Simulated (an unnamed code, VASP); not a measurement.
# SnS: VASP beside the unnamed code, part 2 of 2

Aim: how closely do two programs agree when they are given the same cell, functional and k mesh? Of the first pair: The structure shown is the start of the unnamed-code relaxation below; VASP solves that cell, so the two are compared at the walk's first step.

VASP 6.6.1 and the unnamed code.

So far. Step 3 (VASP: single point, PBEsol, start cell, pair 1): The run ends at a pressure of 4.18 GPa, with forces up to 0.98 eV/Å.

## Step 6: VASP: single point, PBEsol, cell relaxed in part, pair 2

Level of this step: PBEsol; plane waves and PAW (Sn_d, S) (VASP).

The same cell, functional, mesh and smearing now go to VASP, with its own data sets.

Contents of INCAR:

```
SYSTEM = SnS
PREC = Accurate
ENCUT = 500
EDIFF = 1E-06
NELM = 120
ISMEAR = 0
SIGMA = 0.02
LREAL = .FALSE.
ALGO = Normal
GGA = PS
NBANDS = 26
LORBIT = 11
LWAVE = .FALSE.
LCHARG = .FALSE.
ISIF = 2
LASPH = .TRUE.
GGA_COMPAT = .FALSE.
EFERMI = MIDGAP
KPAR = 2
```

Contents of POSCAR:

```
SnS
1.0
    4.0567399793     -0.0003172972      0.0040145854
    0.0003137197      4.0567600936      0.0038050455
    0.1360984936      1.5361641296      9.7435844973
Sn S
2 2
Direct
    0.2552300477      0.3052385397      0.3550293732
    0.7447699523      0.6947614603      0.6449706268
    0.2457940657      0.2053587041      0.6171917912
    0.7542059343      0.7946412959      0.3828082088
```

Contents of KPOINTS:

```
Automatic mesh
0
Gamma
8 8 4
0 0 0
```

Potentials, in the order of the species: Sn_d and S (PBE family, release 64).

Launch:

```bash
$ mpirun -np 2 vasp_std
```

Numbers of over 12 decimals in the logs are rounded to 6 here.

What it wrote:

```text
[banner, memory and clock lines left out]
running    2 mpi-ranks, on    1 nodes
[...]
[... a notice as in an earlier step ...]

 LDA part: xc-table for (Slater+PW92), standard interpolation
 POSCAR, INCAR and KPOINTS ok, starting setup
[...]
entering main loop
       N       E                     dE             d eps       ncg     rms          rms(c)
DAV:   1     0.354880928231E+03    0.35488E+03   -0.19013E+04  7000   0.166E+03
DAV:   2     0.317526741307E+02   -0.32313E+03   -0.31673E+03  7358   0.414E+02
DAV:   3    -0.170160315223E+02   -0.48769E+02   -0.47725E+02  8592   0.159E+02
DAV:   4    -0.194610024768E+02   -0.24450E+01   -0.24356E+01  8220   0.373E+01
[...]
DAV:  13    -0.188115717021E+02   -0.20907E-04   -0.38006E-05  8944   0.423E-02    0.230E-02
DAV:  14    -0.188115762841E+02   -0.45820E-05   -0.14143E-05  5946   0.262E-02    0.586E-03
DAV:  15    -0.188115761267E+02    0.15740E-06   -0.52953E-06  6634   0.116E-02
   1 F= -.18811576E+02 E0= -.18811576E+02  d E =0.000000E+00
```

Parts of OUTCAR (step 6):

```text
  Total        0.0105873      0.0103617     -0.0518031      0.0001107      0.0006738      0.0000319
  in kB        0.1058015      0.1035468     -0.5176799      0.0011059      0.0067337      0.0003183
  external PRESSURE =      -0.1027772 kB  Pullay stress =       0.0000000 kB

 POSITION                                       TOTAL-FORCE (eV/Angst)
 -----------------------------------------------------------------------------------
      1.08382      1.78358      3.46144        -0.000432     -0.000673      0.001480
      3.10934      3.80902      6.28996         0.000432      0.000673     -0.001480
      1.08119      1.78112      6.01543        -0.000197     -0.000128      0.004156
      3.11197      3.81149      3.73598         0.000197      0.000128     -0.004156
 -----------------------------------------------------------------------------------
    total drift:                                0.000000      0.000000      0.000000

  FREE ENERGIE OF THE ION-ELECTRON SYSTEM (eV)
  ---------------------------------------------------
  free  energy   TOTEN  =       -18.8115761267 eV

  energy  without entropy=      -18.8115761267  energy(sigma->0) =      -18.81157613

[... 1 part as in an earlier step ...]

[... 2 further parts left out ...]
[key lines of the parts left out:]
E-fermi :   2.4809
```

The run ends at a pressure of -0.01 GPa, with forces up to 0.0042 eV/Å.

## Step 7: Side by side

What differs besides the data sets and the points named for the pairs above, as far as they apply: the cutoff is 420 eV in the unnamed code and 500 eV in VASP; the unnamed code's pressure holds a Pulay correction, VASP's none. Total energies have different zeros and are not compared.

Compared:

| quantity | unnamed code | VASP | difference |
| --- | --- | --- | --- |
| pressure (GPa) | -0.01 | -0.01 | 0.00 |
| gap on the k mesh (eV) | 1.197 | 1.190 | +0.007 |

The largest component of a force difference here is 5 meV/Å. A gap on the mesh is an upper bound, since the band edges may lie between its points.

## Step 8: unnamed code: relaxation, PBEsol

The two programs are compared at the cell with which this relaxation starts, whose forces are those of its first step. The cell compared in this pair holds 188.83 Å³, against 160.33 Å³ for the pair before.

The structure compared here is the start of the unnamed-code relaxation; VASP solves that cell, so the two are compared at the walk's first step.

Contents of input.yaml:

```yaml
crystal:
  lattice:
    - [4.1363387909, -0.0003204237, 0.0038139224]
    - [0.0003231141, 4.1363857749, 0.0034759965]
    - [0.1370070898, 1.5643116949, 11.0379376513]
  atoms:
    - { symbol: Sn, position: [0.2548593275, 0.2998248756, 0.3695582703] }
    - { symbol: Sn, position: [0.7451406725, 0.7001751244, 0.6304417297] }
    - { symbol: S, position: [0.2462346888, 0.209854318, 0.6054917379] }
    - { symbol: S, position: [0.7537653112, 0.790145682, 0.3945082621] }
kpoints:
  mp_grid: { grid: [8, 8, 4] }
hamiltonian:
  xc: pbesol
scf:
  occupations: { method: gaussian, width: 0.02 }
output:
  forces: true
  stress: true
  eigenvalues: true
relax:
  adjacent_minimum: "off"
  f_tol: 0.001
  max_steps: 60
  cell: { stress_tol: 0.02, fix: [volume] }
```

Launch:

```bash
$ dft run input.yaml --threads 4 --pin off --max-ram 8192MiB --backend cpu --events-out ev --progress --plain --runs-dir out
```

What it wrote:

```text
[...]
Crystal: 4 atoms, lattice volume = 188.829 Å³
Basis set: ecut = 420 eV, 3667 PW (Γ), exchange–correlation on 60×60×150 points (8 copies of the dense FFT grid, shifted against one another)
Bands: 24, of which v1, the nominal top of the filled ones, is band 20 counted from 1 (19 counted from 0)
Symmetry: 2 space group operations
[...]
k-points: 132 of 256
[...]
cell:  # Å, volume = 188.8289 Å³
    - [4.057563, -0.000317434, 0.00394159]
    - [0.000313825, 4.057565, 0.00361265]
    - [0.134338, 1.534504, 11.470816]
  atoms:
    - { symbol: Sn, position: [0.254374, 0.296805, 0.376974] }
    - { symbol: Sn, position: [0.745626, 0.703195, 0.623026] }
    - { symbol: S, position: [0.246402, 0.212042, 0.599637] }
    - { symbol: S, position: [0.753598, 0.787958, 0.400363] }
[key lines of the parts left out:]
SCF converged after 6 iterations
Free energy (F): -13670.909817 eV
Fermi energy:    2.622443 eV
P = ⅓ Tr σ = -0.0062 GPa (-0.062 kbar)
```

The job ended after 84 s (4 threads of Arm Neoverse V1, shared host; peak memory 0.82 GiB).

## Step 9: VASP: single point, PBEsol, start cell, pair 3

The same cell, functional, mesh and smearing now go to VASP, with its own data sets.

Changes to INCAR since step 6:

```diff
@@ -2,3 +2,3 @@
 PREC = Accurate
-ENCUT = 500
+ENCUT = 400
 EDIFF = 1E-06
```

Contents of POSCAR:

```
SnS
1.0
    4.1363390000     -0.0003200000      0.0038140000
    0.0003230000      4.1363860000      0.0034760000
    0.1370070000      1.5643120000     11.0379380000
Sn S
2 2
Direct
    0.2548594510      0.2998249240      0.3695582702
    0.7451405490      0.7001750760      0.6304417298
    0.2462348006      0.2098542745      0.6054917510
    0.7537651994      0.7901457255      0.3945082490
```

KPOINTS is that of step 6.

Launch:

```bash
$ mpirun -np 2 vasp_std
```

What it wrote:

```text
[... set-up lines as in an earlier step ...]
 entering main loop
       N       E                     dE             d eps       ncg     rms          rms(c)
DAV:   1     0.313176666637E+03    0.31318E+03   -0.17096E+04  7400   0.137E+03
DAV:   2     0.215480443238E+02   -0.29163E+03   -0.28632E+03  7812   0.343E+02
DAV:   3    -0.177930882675E+02   -0.39341E+02   -0.38754E+02  8624   0.140E+02
DAV:   4    -0.194962878659E+02   -0.17032E+01   -0.16965E+01  8012   0.319E+01
[...]
DAV:  14    -0.187545711856E+02    0.25775E-06   -0.24987E-05  6642   0.245E-02    0.655E-03
DAV:  15    -0.187545753969E+02   -0.42112E-05   -0.38030E-06  6842   0.120E-02    0.345E-03
DAV:  16    -0.187545759011E+02   -0.50428E-06   -0.49429E-07  6452   0.626E-03
   1 F= -.18754576E+02 E0= -.18754576E+02  d E =0.000000E+00
```

From OUTCAR (step 9):

```text
  Total       -1.9691169     -1.9697555     -1.8720242     -0.0006719      0.0006597      0.0009784
  in kB      -16.7075834    -16.7130018    -15.8837706     -0.0057010      0.0055975      0.0083014
  external PRESSURE =     -16.4347853 kB  Pullay stress =       0.0000000 kB

 POSITION                                       TOTAL-FORCE (eV/Angst)
 -----------------------------------------------------------------------------------
      1.10491      1.81821      4.08118         0.001071     -0.001149      0.437602
      3.16875      3.88216      6.96405        -0.001071      0.001149     -0.437602
      1.10154      1.81514      6.68505         0.000592      0.000544     -0.243535
      3.17213      3.88524      4.36018        -0.000592     -0.000544      0.243535
 -----------------------------------------------------------------------------------
    total drift:                                0.000000     -0.000000      0.000000

  FREE ENERGIE OF THE ION-ELECTRON SYSTEM (eV)
  ---------------------------------------------------
  free  energy   TOTEN  =       -18.7545759011 eV

  energy  without entropy=      -18.7545759011  energy(sigma->0) =      -18.75457590

[... 1 part as in an earlier step ...]

[... 2 further parts left out ...]
[key lines of the parts left out:]
E-fermi :   1.4665
```

The run ends at a pressure of -1.64 GPa, with forces up to 0.44 eV/Å.

## Step 10: Comparison

Forces (eV/Å; atoms numbered as in POSCAR):

| atom | unnamed code x, y, z | VASP x, y, z |
| --- | --- | --- |
| Sn1 | 0.000, 0.000, 0.437 | 0.001, -0.001, 0.438 |
| Sn2 | 0.000, 0.000, -0.437 | -0.001, 0.001, -0.438 |
| S3 | 0.001, 0.001, -0.249 | 0.001, 0.001, -0.244 |
| S4 | -0.001, -0.001, 0.249 | -0.001, -0.001, 0.244 |

The forces differ by 2.3 meV/Å r.m.s., which is 1.1 % of the r.m.s. force of 0.204 eV/Å (both taken over all components).

## Step 11: Results

| Quantity | Value |
| --- | --- |
| r.m.s. force difference (single point, PBEsol, start cell, pair 1) | 0.47 % of the r.m.s. force |
| difference in gap on the k mesh (single point, PBEsol, cell relaxed in part, pair 2) | 0.0068 eV |
| r.m.s. force difference (single point, PBEsol, start cell, pair 3) | 1.1 % of the r.m.s. force |

The r.m.s. force difference is 1.1 % of the r.m.s. force (single point, PBEsol, start cell, pair 3), within the 3 % picked in this series as the mark of a large difference. How closely two codes agree says nothing of how well the functional describes the real material.

[Lines on the potential files, build, host, timing and source positions are cut from VASP's logs without a mark.]

[Logs are printed without paths, hosts, clocks, repeated set-up lines and the standing remarks that a program may print on its own settings, such as how far it seeks lower states.]

[Hosts, paths, dates, database ids (printed as entryN), source tags and the programs' standing remarks are cut or masked in the printed files.]

[VASP runs that did not converge can be left out without a line of their own.]
